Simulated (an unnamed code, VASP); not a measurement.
# Cross-check of Li2O between VASP and the unnamed code, part 3 of 3

One calculation is typed for both programs; each brings its own data sets and cutoff. How far apart do they land? The cell is taken from a series of VASP runs on this material, whose earlier steps may have relaxed, scaled or displaced it; both programs get it as it stands.

VASP 6.6.1 and the unnamed code.

So far: Starting point; the unnamed code: elastic constants, LDA; VASP: elastic constants, LDA; Differences.

### Step 5. The unnamed code: zone-centre phonons, LDA

Level of this step: the unnamed code beside VASP: Kohn-Sham DFT, plane waves, LDA (unnamed code).

Second derivatives magnify differences that forces hide, and they need a tight electronic threshold. The cell compared in this pair holds 23.23 Å³, against 22.55 Å³ for the pair before.

The cell is taken from a series of VASP runs on this material, whose earlier steps may have relaxed, scaled or displaced it; both programs get it as it stands.

Contents of input.yaml:

```yaml
crystal:
  lattice:
    - [0.0, 2.2646183979, 2.2646183979]
    - [2.2646183979, 0.0, 2.2646183979]
    - [2.2646183979, 2.2646183979, 0.0]
  atoms:
    - { symbol: O, position: [0.0, 0.0, 0.0] }
    - { symbol: Li, position: [0.75, 0.75, 0.75] }
    - { symbol: Li, position: [0.25, 0.25, 0.25] }
hamiltonian:
  xc: lda
  pseudopotentials: { kind: paw }
kpoints:
  mp_grid: { grid: [16, 16, 16] }
scf:
  occupations: { method: fixed }
phonons:
  method: dfpt
  qpoints: [[0, 0, 0]]
  dielectric: true
  rigid_motions: translations
```

The run is started by

```console
dft run input.yaml --threads 4 --pin off --max-ram 9216MiB --backend cpu --events-out ev --progress --plain --runs-dir out
```

Numbers of over 12 decimals in the logs are rounded to 6 here.

The log of the run:

```text
[...]
Crystal: 3 atoms, lattice volume = 23.228 Å³
Basis set: ecut = 420 eV, 459 PW (Γ), exchange–correlation on 48×48×48 points (8 copies of the dense FFT grid, shifted against one another)
Bands: 10, of which v1, the nominal top of the filled ones, is band 6 counted from 1 (5 counted from 0)
Symmetry: 48 space group operations
k-points: 621 of 4096 (irreducible under 4 space group operations, time reversal used)
[...]
ω (cm⁻¹)  modes    IR ((D/Å)²/amu)
        458.25      2            19.6961
        546.60      3             0.0000
        721.36      1             9.8480
--- Phonons (arbitrary-q DFPT): 1 explicit q-point ---
  q = [0, 0, 0] (of the zone-centre solve; hermiticity 1.25e-7, symmetrization 6.03e-10): -0.00 -0.00 0.00 458.25 458.25 458.25 546.60 546.60 546.60
  sum rule: each row above includes the acoustic sum rule's correction from the zone centre's row sums; it moved no ω² by more than (0.84 cm⁻¹)²
[key lines of the parts left out:]
SCF converged after 7 iterations
Free energy (F): -961.917362 eV
Fermi energy:    2.970790 eV
```

Run time: 26 s. Hardware: 4 threads of Arm Neoverse N1, shared host; peak memory 0.76 GiB; 98 s of CPU time.

### Step 6. VASP: zone-centre phonons, LDA

The same cell, functional (in two slightly different forms) and mesh now go to VASP, with its own data sets and cutoff.

Contents of INCAR:

```
SYSTEM = Li2O
PREC = Accurate
ENCUT = 700
EDIFF = 1E-08
NELM = 100
ISMEAR = 0
SIGMA = 0.03
LREAL = .FALSE.
ALGO = Normal
GGA = CA
NBANDS = 12
LORBIT = 11
LWAVE = .FALSE.
LCHARG = .FALSE.
KPAR = 4
IBRION = 8
LEPSILON = .TRUE.
LPEAD = .TRUE.
ISIF = 2
```

Contents of POSCAR:

```
Li2O
1.0
    0.0000000000      2.2646183979      2.2646183979
    2.2646183979      0.0000000000      2.2646183979
    2.2646183979      2.2646183979      0.0000000000
O Li
1 2
Direct
    0.0000000000      0.0000000000      0.0000000000
    0.7500000000      0.7500000000      0.7500000000
    0.2500000000      0.2500000000      0.2500000000
```

Contents of KPOINTS:

```
Automatic mesh
0
Gamma
16 16 16
0 0 0
```

Potentials, in the order of the species: O and Li_sv (LDA family, release 64).

The run is started by

```console
mpirun -np 4 vasp_std
```

The log of the run:

```text
[... set-up lines as in an earlier step ...]
 entering main loop
       N       E                     dE             d eps       ncg     rms          rms(c)
DAV:   1     0.503575197490E+02    0.50358E+02   -0.70568E+03  3496   0.132E+03
DAV:   2    -0.116494798188E+02   -0.62007E+02   -0.58849E+02  4100   0.264E+02
DAV:   3    -0.174396194330E+02   -0.57901E+01   -0.57398E+01  6460   0.590E+01
DAV:   4    -0.174988615687E+02   -0.59242E-01   -0.59229E-01  4132   0.756E+00
[...]
DAV:  12    -0.157553703117E+02    0.32084E-06   -0.34644E-06  4604   0.208E-02    0.394E-03
DAV:  13    -0.157553701865E+02    0.12525E-06   -0.15184E-06  4184   0.109E-02    0.100E-03
DAV:  14    -0.157553701831E+02    0.34221E-08   -0.19831E-08  4024   0.152E-03
   1 F= -.15755370E+02 E0= -.15755370E+02  d E =-.214753E-20
 Linear response reoptimize wavefunctions to high precision
DAV:   1    -0.157553701736E+02    0.95007E-08   -0.16048E-08  5264   0.986E-04
DAV:   2    -0.157553701736E+02   -0.52182E-10   -0.50455E-10  2752   0.254E-04
 Linear response to external field (no local field effect), progress :
[...]
RMM:  14    -0.355741711028E+00   -0.77789E-08   -0.52540E-08 18440   0.310E-05    0.441E-07
 first order change of Fermi-energy   0.11398E+00
 force on displaced ion       1 direction 1 :  -5.859   0.000   0.000
 Born effective charge ion    1 direction 1 :  -1.781   0.000   0.000
 Linear response progress:
  Degree of freedom:   2/  2
       N       E                     dE             d eps       ncg     rms          rms(c)
RMM:   1    -0.183537272805E+00   -0.18354E+00    0.28818E+00 18610   0.216E+01
RMM:   2    -0.188234562028E+00   -0.46973E-02   -0.22987E-02 27138   0.142E+00    0.386E-02
RMM:   3    -0.188352347363E+00   -0.11779E-03   -0.22296E-03 35852   0.338E-01    0.202E-02
RMM:   4    -0.188449438376E+00   -0.97091E-04   -0.47356E-04 36935   0.135E-01    0.341E-03
[...]
RMM:  17    -0.188538269208E+00   -0.12110E-06   -0.38393E-06 36477   0.245E-03    0.651E-05
RMM:  18    -0.188538770209E+00   -0.50100E-06   -0.23483E-06 31838   0.231E-03    0.542E-05
RMM:  19    -0.188538947525E+00   -0.17732E-06   -0.11661E-06 36470   0.216E-03    0.545E-05
 first order change of Fermi-energy   0.85010E-01
 force on displaced ion       2 direction 1 :  -5.346  -0.000  -0.000
 Born effective charge ion    2 direction 1 :   0.890   0.000   0.000
 Born effective charges drift removed
 Linear response finished
```

Hardware: 4 MPI ranks of AMD EPYC 7R43 (Zen 3), shared host.

From OUTCAR (step 6):

```text
  Total       -0.3840059     -0.3840059     -0.3840059      0.0000000      0.0000000     -0.0000000
  in kB      -26.4870395    -26.4870395    -26.4870395      0.0000000      0.0000000     -0.0000000
  external PRESSURE =     -26.4870395 kB  Pullay stress =       0.0000000 kB

 POSITION                                       TOTAL-FORCE (eV/Angst)
 -----------------------------------------------------------------------------------
      0.00000      0.00000      0.00000        -0.000000      0.000000     -0.000000
      3.39693      3.39693      3.39693         0.000000     -0.000000      0.000000
      1.13231      1.13231      1.13231         0.000000     -0.000000     -0.000000
 -----------------------------------------------------------------------------------
    total drift:                                0.000000      0.000000      0.000000

 MACROSCOPIC STATIC DIELECTRIC TENSOR (including local field effects in DFT)
 ------------------------------------------------------
           2.912873     0.000000    -0.000000
           0.000000     2.912873    -0.000000
           0.000000     0.000000     2.912873
 ------------------------------------------------------

 MACROSCOPIC STATIC DIELECTRIC TENSOR IONIC CONTRIBUTION
 ------------------------------------------------------
           4.211016     0.000000    -0.000000
           0.000000     4.211016    -0.000000
          -0.000000    -0.000000     4.211016
 ------------------------------------------------------

[... 2 further parts left out ...]
```

The gap is read on the k-mesh alone, so it is an upper bound where the band edges lie off the mesh. Energies printed during the response cycles are not total energies of the cell.

### Step 7. Side by side

What differs besides the data sets and the points named for the pairs above, as far as they apply: the cutoff is 420 eV in the unnamed code and 700 eV in VASP. Total energies have different zeros and are not compared.

Both answers:

```tsv
quantity	unnamed code	VASP	difference
ε∞ xx	2.91	2.91	+0.02 %
ε∞ yy	2.91	2.91	+0.02 %
ε∞ zz	2.91	2.91	+0.02 %
Born charge of O1 (mean of the diagonal) (e)	-1.78	-1.78	0.00
Born charge of Li2 (mean of the diagonal) (e)	0.89	0.89	0.00
optical mode 1 to 3 (cm⁻¹)	458.2	462.4	-0.89 %
optical mode 4 to 6 (cm⁻¹)	546.6	548.3	-0.30 %
```

Modes are paired by rising frequency and degeneracy, not by their patterns, so a pair may still set unlike modes beside each other.

### Step 8. Outcome

| Property | Result |
| --- | --- |
| difference in C12 (elastic constants, LDA) | 0.58 % |
| r.m.s. difference of the optical zone-centre modes, each program's sorted by frequency (zone-centre phonons, LDA) | 3.1 cm⁻¹ |
| difference in optical mode 1 to 3 (zone-centre phonons, LDA) | -0.9 % |

The difference in C12 is 0.58 % (elastic constants, LDA), within the 5 % picked in this series as the mark of a large difference. Among the rows given in per cent, the largest difference of the zone-centre phonons, LDA pair is in optical mode 1 to 3, -0.9 %. Such differences can come from data sets, numerical settings and the points named under the comparisons, not from the functional's error against experiment.

[Lines on the potential files, build, host, timing and source positions are cut from VASP's logs without a mark.]

[Logs are printed without paths, hosts, clocks, repeated set-up lines and the standing remarks that a program may print on its own settings, such as how far it seeks lower states.]

[Hosts, paths, dates, database ids (printed as entryN), source tags and the programs' standing remarks are cut or masked in the printed files.]
